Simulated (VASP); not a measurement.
# A VASP study of GaS (PBEsol + D3(BJ)): structure first, properties next, part 2 of 7

How well does PBEsol + D3(BJ) reproduce what experiment finds for GaS? The cell is relaxed first, and properties follow on it. The start is a cell from a database of measured crystal structures.

VASP 6.6.1, plane waves and PAW; the level of theory is named at each step.

So far. Step 2 (Full relaxation (PBEsol + D3(BJ))): It ends with a largest force of 0.009 eV/Å and a pressure of 0.02 GPa. The volume lies -6.1 % from that of the database's start, which holds the thermal and zero-point expansion of its experiment. The relaxed cell has a = 3.532, c = 14.994 Å (conventional setting).

## 3. Second relaxation

Level of this step: PBEsol with D3(BJ); plane waves and PAW (Ga_d, S) (VASP).

A relaxation keeps the plane waves of the cell it began with, so it is repeated from the new cell, on a basis made for it.

Contents of INCAR:

```
SYSTEM = GaS
PREC = Accurate
ENCUT = 400
EDIFF = 1E-06
NELM = 100
ISMEAR = 0
SIGMA = 0.05
LREAL = .FALSE.
ALGO = Normal
GGA = PS
IVDW = 12
NBANDS = 47
LORBIT = 11
LWAVE = .FALSE.
LCHARG = .FALSE.
KPAR = 4
IBRION = 2
NSW = 60
ISIF = 3
EDIFFG = -0.01
```

Contents of POSCAR:

```
GaS
1.0
    3.5318761398      0.0000000000      0.0000000000
   -1.7659380699      3.0586944601      0.0000000000
    0.0000000000      0.0000000000     14.9942721555
Ga S
4 4
Direct
    0.3333333333      0.6666666667      0.1694662633
    0.6666666667      0.3333333333      0.6694662633
    0.3333333333      0.6666666667      0.3305337367
    0.6666666667      0.3333333333      0.8305337367
    0.3333333333      0.6666666667      0.5967427434
    0.6666666667      0.3333333333      0.0967427434
    0.3333333333      0.6666666667      0.9032572566
    0.6666666667      0.3333333333      0.4032572566
```

Contents of KPOINTS:

```
Automatic mesh
0
Gamma
6 6 2
0 0 0
```

The projector-augmented-wave data sets are Ga_d and S (PBE family, release 64).

Command:

```
$ mpirun -np 4 vasp_std
```

Log:

```text
[banner, memory and clock lines left out]
running    4 mpi-ranks, on    1 nodes
 distrk:  each k-point on    1 cores,    4 groups
 distr:  one band on    1 cores,    1 groups

 POSCAR found type information on POSCAR GaS
 POSCAR found :  2 types and       8 ions
 [... a notice as in an earlier step ...]

 LDA part: xc-table for (Slater+PW92), standard interpolation
 POSCAR, INCAR and KPOINTS ok, starting setup
 FFT: planning ... GRIDC
 FFT: planning ... GRID_SOFT
 FFT: planning ... GRID
 WAVECAR not read
 entering main loop
       N       E                     dE             d eps       ncg     rms          rms(c)
DAV:   1     0.693613239956E+03    0.69361E+03   -0.30206E+04  1448   0.209E+03
DAV:   2     0.827140259543E+02   -0.61090E+03   -0.58753E+03  1410   0.584E+02
DAV:   3    -0.285133271682E+02   -0.11123E+03   -0.10692E+03  1550   0.173E+02
DAV:   4    -0.367921430172E+02   -0.82788E+01   -0.82201E+01  1675   0.494E+01
DAV:   5    -0.370457120782E+02   -0.25357E+00   -0.25327E+00  1832   0.841E+00    0.137E+01
DAV:   6    -0.361952833488E+02    0.85043E+00   -0.14631E+00  1946   0.190E+01    0.873E+00
DAV:   7    -0.360963720695E+02    0.98911E-01   -0.12061E+00  1601   0.612E+00    0.113E+00
DAV:   8    -0.360850456519E+02    0.11326E-01   -0.24573E-01  1682   0.494E+00    0.140E+00
DAV:   9    -0.360859068096E+02   -0.86116E-03   -0.24207E-02  1671   0.105E+00    0.247E-01
DAV:  10    -0.360850804023E+02    0.82641E-03   -0.31786E-03  1875   0.416E-01    0.286E-01
DAV:  11    -0.360852306397E+02   -0.15024E-03   -0.23950E-03  1560   0.238E-01    0.868E-02
DAV:  12    -0.360851904015E+02    0.40238E-04   -0.26361E-04  1650   0.121E-01    0.255E-02
DAV:  13    -0.360852003240E+02   -0.99225E-05   -0.72600E-05  1709   0.477E-02    0.201E-02
DAV:  14    -0.360851980944E+02    0.22296E-05   -0.19184E-05  1603   0.339E-02    0.888E-03
DAV:  15    -0.360851984113E+02   -0.31696E-06   -0.31754E-06  1183   0.918E-03
   1 F= -.38141317E+02 E0= -.38141317E+02  d E =-.381413E+02
 curvature:   0.00 expect dE= 0.000E+00 dE for cont linesearch  0.000E+00
 trial: gam= 0.00000 g(F)=  0.112E-04 g(S)=  0.464E-04 ort = 0.000E+00 (trialstep = 0.100E+01)
 search vector abs. value=  0.576E-04
 reached required accuracy - stopping structural energy minimisation
```

Wall time 21 s (4 MPI ranks of Intel Xeon 6975P-C (Granite Rapids), shared host); peak memory 1 GiB.

Parts of OUTCAR (step 3):

```text
  LATTYP: Found a hexagonal cell.
 ALAT       =     3.5318761398
 C/A-ratio  =     4.2454127954

 Found     14 irreducible k-points:

   dimension x,y,z NGX =    24 NGY =   24 NGZ =   98
   dimension x,y,z NGXF=    48 NGYF=   48 NGZF=  196

   ENCUT  =  400.0 eV  29.40 Ry    5.42 a.u.   5.76  5.76 24.45*2*pi/ulx,y,z

   NELECT =      76.0000    total number of electrons

 E-fermi :   4.8151

 k-point     1 :       0.0000    0.0000    0.0000
  band No.  band energies     occupation
    ...
     34       3.0158      2.00000
     35       3.0158      2.00000
     36       3.1203      2.00000
     37       3.1203      2.00000
     38       4.5859      2.00000
     39       6.3382      0.00000
     40       7.0873      0.00000
     41       7.3718      0.00000
     42       7.6824      0.00000
     43       9.1074      0.00000
    ...

 k-point     2 :       0.1667    0.0000    0.0000
  band No.  band energies     occupation
    ...
     34       2.5409      2.00000
     35       2.6070      2.00000
     36       2.7620      2.00000
     37       3.2492      2.00000
     38       4.3088      2.00000
     39       7.4503      0.00000
     40       7.5156      0.00000
     41       7.7145      0.00000
     42       7.8792      0.00000
     43       9.0947      0.00000
    ...

 Edisp (eV)   -2.05612

  Total      -0.06109    -0.06109    -0.01511     0.00000    -0.00000     0.00000
  in kB      -0.60422    -0.60422    -0.14948     0.00000    -0.00000     0.00000
  external pressure =       -0.45 kB  Pullay stress =        0.00 kB

  energy-cutoff  :      400.00
  volume of cell :      161.98
      direct lattice vectors                 reciprocal lattice vectors
     3.531876140  0.000000000  0.000000000     0.283135637  0.163468436  0.000000000
    -1.765938070  3.058694460  0.000000000     0.000000000  0.326936872  0.000000000
     0.000000000  0.000000000 14.994272155     0.000000000  0.000000000  0.066692133

 POSITION                                       TOTAL-FORCE (eV/Angst)
 -----------------------------------------------------------------------------------
     -0.00000      2.03913      2.54102         0.000000     -0.000000     -0.000875
      1.76594      1.01956     10.03816         0.000000      0.000000     -0.000875
     -0.00000      2.03913      4.95611         0.000000      0.000000      0.000875
      1.76594      1.01956     12.45325        -0.000000      0.000000      0.000875
     -0.00000      2.03913      8.94772         0.000000     -0.000000     -0.007573
      1.76594      1.01956      1.45059        -0.000000      0.000000     -0.007573
     -0.00000      2.03913     13.54369         0.000000     -0.000000      0.007573
      1.76594      1.01956      6.04655        -0.000000      0.000000      0.007573
 -----------------------------------------------------------------------------------
    total drift:                               -0.000000      0.000000      0.000000

  FREE ENERGIE OF THE ION-ELECTRON SYSTEM (eV)
  ---------------------------------------------------
  free  energy   TOTEN  =       -38.1413167948 eV

  energy  without entropy=      -38.1413167948  energy(sigma->0) =      -38.14131679

 total charge
# of ion       s       p       d       tot
------------------------------------------
    1        0.879   0.810  10.025  11.714
    2        0.879   0.810  10.025  11.714
    3        0.879   0.810  10.025  11.714
    4        0.879   0.810  10.025  11.714
    5        1.343   2.369   0.000   3.712
    6        1.343   2.369   0.000   3.712
    7        1.343   2.369   0.000   3.712
    8        1.343   2.369   0.000   3.712
--------------------------------------------------
tot          8.890  12.714  40.098  61.702

[... 5 parts as in an earlier step ...]

[... 6 further parts left out ...]
```

CONTCAR:

```
GaS
   1.00000000000000
     3.5318761398000000    0.0000000000000000    0.0000000000000000
    -1.7659380699000000    3.0586944600999999    0.0000000000000000
     0.0000000000000000    0.0000000000000000   14.9942721554999991
  Ga              S
     4     4
Direct
     0.3333333332999970    0.6666666667000030    0.1694662633000021
     0.6666666667000030    0.3333333332999970    0.6694662633000021
     0.3333333332999970    0.6666666667000030    0.3305337366999979
     0.6666666667000030    0.3333333332999970    0.8305337366999979
     0.3333333332999970    0.6666666667000030    0.5967427434000001
     0.6666666667000030    0.3333333332999970    0.0967427434000001
     0.3333333332999970    0.6666666667000030    0.9032572565999999
     0.6666666667000030    0.3333333332999970    0.4032572565999999
```

Little changed from the start: no atom moved by 0.005 Å and no cell edge by 0.1 %.

Numbers from this step:

```yaml
free_energy_toten: -38.14 eV
pressure: -0.04526 GPa
scf_cycles_over_all_ionic_steps: 15
```

It ends with a largest force of 0.008 eV/Å and a pressure of -0.05 GPa. The volume moved by under 0.01 %: the run met its threshold at the first step.

## 4. Single point with fields (PBEsol + D3(BJ))

A single point on the relaxed cell gives a clean self-consistent state, with density, ELF and potential written out.

Changes to INCAR since step 3:

```diff
@@ -14,7 +14,5 @@
 LWAVE = .FALSE.
-LCHARG = .FALSE.
-KPAR = 4
-IBRION = 2
-NSW = 60
-ISIF = 3
-EDIFFG = -0.01
+LCHARG = .TRUE.
+ISIF = 2
+LELF = .TRUE.
+LVHAR = .TRUE.
```

POSCAR is that of step 3.

KPOINTS is that of step 3.

Command:

```
$ mpirun -np 4 vasp_std
```

Log:

```text
[banner, memory and clock lines left out]
running    4 mpi-ranks, on    1 nodes
 distrk:  each k-point on    4 cores,    1 groups
 distr:  one band on    1 cores,    4 groups

 POSCAR found type information on POSCAR GaS
 POSCAR found :  2 types and       8 ions
 [... a notice as in an earlier step ...]

 LDA part: xc-table for (Slater+PW92), standard interpolation
|                                                                             |
|           W    W    AA    RRRRR   N    N  II  N    N   GGGG   !!!           |
|           W    W   A  A   R    R  NN   N  II  NN   N  G    G  !!!           |
|           W    W  A    A  R    R  N N  N  II  N N  N  G       !!!           |
|           W WW W  AAAAAA  RRRRR   N  N N  II  N  N N  G  GGG   !            |
|           WW  WW  A    A  R   R   N   NN  II  N   NN  G    G                |
|           W    W  A    A  R    R  N    N  II  N    N   GGGG   !!!           |
|                                                                             |
|     The number of bands has been changed from the values supplied in        |
|     The orbitals not found in the WAVECAR file will be initialized with     |
|     random numbers, which is usually adequate. For correlated               |
|     calculations, however, you should redo the groundstate calculation.     |
|     I found NBANDS = 47. Now, NBANDS = 48.                                  |
|                                                                             |

 POSCAR, INCAR and KPOINTS ok, starting setup
 FFT: planning ... GRIDC
 FFT: planning ... GRID_SOFT
 FFT: planning ... GRID
 WAVECAR not read
 entering main loop
       N       E                     dE             d eps       ncg     rms          rms(c)
DAV:   1     0.696073642553E+03    0.69607E+03   -0.30047E+04  1544   0.205E+03
DAV:   2     0.892249629007E+02   -0.60685E+03   -0.57870E+03  1400   0.586E+02
DAV:   3    -0.283237165797E+02   -0.11755E+03   -0.11319E+03  1592   0.173E+02
DAV:   4    -0.367552090722E+02   -0.84315E+01   -0.83654E+01  1720   0.497E+01
DAV:   5    -0.370424917463E+02   -0.28728E+00   -0.28697E+00  1840   0.887E+00    0.139E+01
DAV:   6    -0.361960800762E+02    0.84641E+00   -0.13816E+00  1984   0.186E+01    0.879E+00
DAV:   7    -0.360955071531E+02    0.10057E+00   -0.11721E+00  1672   0.592E+00    0.116E+00
DAV:   8    -0.360850522259E+02    0.10455E-01   -0.23562E-01  1712   0.472E+00    0.140E+00
DAV:   9    -0.360858068009E+02   -0.75457E-03   -0.23481E-02  1712   0.103E+00    0.246E-01
DAV:  10    -0.360850701661E+02    0.73663E-03   -0.27984E-03  1968   0.388E-01    0.259E-01
DAV:  11    -0.360852268975E+02   -0.15673E-03   -0.21334E-03  1576   0.209E-01    0.749E-02
DAV:  12    -0.360851904828E+02    0.36415E-04   -0.25333E-04  1600   0.971E-02    0.198E-02
DAV:  13    -0.360851998894E+02   -0.94065E-05   -0.62989E-05  1584   0.483E-02    0.187E-02
DAV:  14    -0.360851980980E+02    0.17914E-05   -0.20000E-05  1664   0.371E-02    0.817E-03
DAV:  15    -0.360851983756E+02   -0.27767E-06   -0.26326E-06  1192   0.827E-03
   1 F= -.38141317E+02 E0= -.38141317E+02  d E =-.291458E-12
```

It took 10 s on 4 MPI ranks; peak memory 0.65 GiB.

Parts of OUTCAR (step 4):

```text
 Found     14 irreducible k-points:

   k-points           NKPTS =     14   k-points in BZ     NKDIM =     14   number of bands    NBANDS=     48

   NELECT =      76.0000    total number of electrons

 E-fermi :   4.8151

 k-point     1 :       0.0000    0.0000    0.0000
  band No.  band energies     occupation
    ...
     34       3.0157      2.00000
     35       3.0157      2.00000
     36       3.1203      2.00000
     37       3.1203      2.00000
     38       4.5859      2.00000
     39       6.3382      0.00000
     40       7.0873      0.00000
     41       7.3718      0.00000
     42       7.6824      0.00000
     43       9.1074      0.00000
    ...

 k-point     2 :       0.1667    0.0000    0.0000
  band No.  band energies     occupation
    ...
     34       2.5409      2.00000
     35       2.6070      2.00000
     36       2.7620      2.00000
     37       3.2492      2.00000
     38       4.3088      2.00000
     39       7.4503      0.00000
     40       7.5156      0.00000
     41       7.7145      0.00000
     42       7.8792      0.00000
     43       9.0946      0.00000
    ...

 Edisp (eV)   -2.05612

  Total      -0.05094    -0.05094    -0.00418     0.00000     0.00000     0.00000
  in kB      -0.50389    -0.50389    -0.04136     0.00000     0.00000     0.00000
  external pressure =       -0.35 kB  Pullay stress =        0.00 kB

 POSITION                                       TOTAL-FORCE (eV/Angst)
 -----------------------------------------------------------------------------------
     -0.00000      2.03913      2.54102        -0.000000      0.000000     -0.000823
      1.76594      1.01956     10.03816         0.000000     -0.000000     -0.000823
     -0.00000      2.03913      4.95611         0.000000      0.000000      0.000823
      1.76594      1.01956     12.45325        -0.000000     -0.000000      0.000823
     -0.00000      2.03913      8.94772         0.000000      0.000000     -0.007549
      1.76594      1.01956      1.45059        -0.000000      0.000000     -0.007549
     -0.00000      2.03913     13.54369         0.000000     -0.000000      0.007549
      1.76594      1.01956      6.04655        -0.000000      0.000000      0.007549
 -----------------------------------------------------------------------------------
    total drift:                               -0.000000      0.000000      0.000000

  FREE ENERGIE OF THE ION-ELECTRON SYSTEM (eV)
  ---------------------------------------------------
  free  energy   TOTEN  =       -38.1413167591 eV

  energy  without entropy=      -38.1413167591  energy(sigma->0) =      -38.14131676

[... 10 parts as in an earlier step ...]

[... 4 further parts left out ...]
```

Numbers from this step:

| Item | Value |
| --- | --- |
| SCF cycles | 15 |
| bands | 48 |
| pressure | -0.03497 GPa |

Valence electrons inside each PAW sphere by angular momentum. Sphere charges, by row:

```
atom  s (e)  p (e)  d (e)  tot (e)
 Ga1  0.879   0.81  10.03    11.71
 Ga2  0.879   0.81  10.03    11.71
 Ga3  0.879   0.81  10.03    11.71
 Ga4  0.879   0.81  10.03    11.71
  S5  1.343  2.369      0    3.712
  S6  1.343  2.369      0    3.712
  S7  1.343  2.369      0    3.712
  S8  1.343  2.369      0    3.712
```

Valence density in the ac plane at fractional y = 0.333, with atoms of Ga and S within 0.2 Å of it. It is the smooth field of the valence electrons, not physical close to the nuclei.

Ten steps, logarithmic in the rise over the least value, from '_' (0 e/Å³) to '@' (13 e/Å³), each cell a mean:
```
____________________________
..::::::::....__________....
::::::::::::::--==++==--::::
::::::::::::==##@@@@@@%%++--
..______....--**%%@@%%##++::
__________....::--====--::..
__________..::--++++++==::..
..........::==##@@@@@@%%++--
::::::::::::--**%%%%%%##==::
::::::::::::::..::::::::::::
....::......______________..
____________________________
____________..::------::::..
..______..::--============--
::......::--======::--====--
::::::::::::------====----::
............................
__........__________________
..........__________________
....::::......::::::::::....
::::....::::--==========----
::......::--======..--====--
..______..::--==========--::
______________..::::::....__
```
Columns run along a (3.5 Å), rows up along c (15.0 Å). Atoms in or near the plane, at fractional coordinates: Ga at (0.67, 0.67), Ga at (0.67, 0.83), S at (0.67, 0.10), S at (0.67, 0.40).

ELF in the ac plane at fractional y = 0.333, with atoms of Ga and S within 0.2 Å of it. It is the smooth field of the valence electrons, not physical close to the nuclei.

Ten even steps from '0' (0.03) to '9' (0.89), each cell a mean:
```
23443100000000
67887531000124
77777642212235
45555331000123
22112232111233
31002456666665
21002345444544
22222231010122
56666432100123
78887642111235
57776420000013
11221001122100
10001368999975
52014799988998
63125898645899
32223578878886
22222223333332
34554210000001
34443210000012
22222345555543
52224688877887
63125898645899
41003799999998
00000136788642
```
Columns run along a (3.5 Å), rows up along c (15.0 Å). Atoms in or near the plane, at fractional coordinates: Ga at (0.67, 0.67), Ga at (0.67, 0.83), S at (0.67, 0.10), S at (0.67, 0.40).

Electrostatic potential energy in the ac plane at fractional y = 0.333, with atoms of Ga and S within 0.2 Å of it. With pseudopotentials it is smooth inside the atoms' cores, unlike the true potential.

Values in eV, 24 rows by 14 columns, each cell a mean:
```
  4   3   3   3   4   4   4   4   4   4   4   4   4   4
  1  -1  -1  -1   0   1   2   2   2   1   2   2   2   2
 -2  -2  -3  -3  -2  -1  -3  -9 -14 -17 -16 -11  -5  -2
 -1   0   0   0  -1  -4 -16 -33 -43 -48 -46 -38 -24 -10
  0   1   2   2   0  -3 -14 -29 -39 -44 -42 -34 -21  -8
  2   3   3   3   2   1  -1  -5  -9 -11 -10  -7  -3   0
  1   2   3   3   2   0  -3 -11 -18 -21 -20 -14  -7  -1
 -1   1   2   2   0  -5 -18 -35 -45 -50 -48 -39 -26 -10
 -2  -1  -1  -1  -1  -3 -12 -27 -37 -41 -39 -31 -19  -7
 -1  -3  -3  -3  -2  -1   0  -3  -6  -7  -7  -4  -1   0
  2   1   0   0   1   2   3   3   3   3   3   3   3   3
  4   4   4   4   4   4   4   4   4   4   4   4   4   4
  4   4   4   4   4   3   2   0  -3  -6  -5  -1   1   3
  1   3   3   3   2  -1  -9 -37 -57 -62 -60 -46 -20  -4
 -1   0   0   0  -1  -3 -14 -51 -69 -71 -71 -60 -30  -7
 -2  -3  -5  -4  -2  -2  -3  -8 -17 -22 -20 -11  -4  -2
 -1  -2  -4  -3  -1   0   1   2   2   2   2   2   2   0
  1   1   1   1   1   2   3   3   3   3   3   3   3   2
  1   0   0   0   0   1   2   3   3   3   3   3   3   2
 -2  -3  -5  -4  -2  -1   0   1   0   0   0   1   1   0
 -2  -2  -3  -3  -2  -2  -5 -20 -36 -44 -41 -27 -11  -3
 -1   1   1   1   0  -3 -16 -56 -71 -71 -71 -65 -33  -7
  2   3   4   3   3   1  -4 -20 -38 -45 -43 -27 -10  -1
  4   4   4   4   4   4   3   2   1   1   1   2   3   4
```
Columns run along a (3.5 Å; values clipped at the 3rd and 97th percentile), rows up along c (15.0 Å). Atoms in or near the plane, at fractional coordinates: Ga at (0.67, 0.67), Ga at (0.67, 0.83), S at (0.67, 0.10), S at (0.67, 0.40).

In this run the pressure is -0.03 GPa, small enough to go on.

(Part 2 of 7 ends here.)

[Lines on the potential files, build, host, timing and source positions are cut from VASP's logs without a mark.]

[Logs are printed without paths, hosts, clocks, repeated set-up lines and the standing remarks that a program may print on its own settings, such as how far it seeks lower states.]

[Hosts, paths, dates, database ids (printed as entryN), source tags and the programs' standing remarks are cut or masked in the printed files.]

[A measured line is paired with the nearest computed mode of its activity, which favours agreement.]

[In band tables of VASP the shares of atoms and orbitals are scaled to a sum of 1 inside the atoms' spheres.]
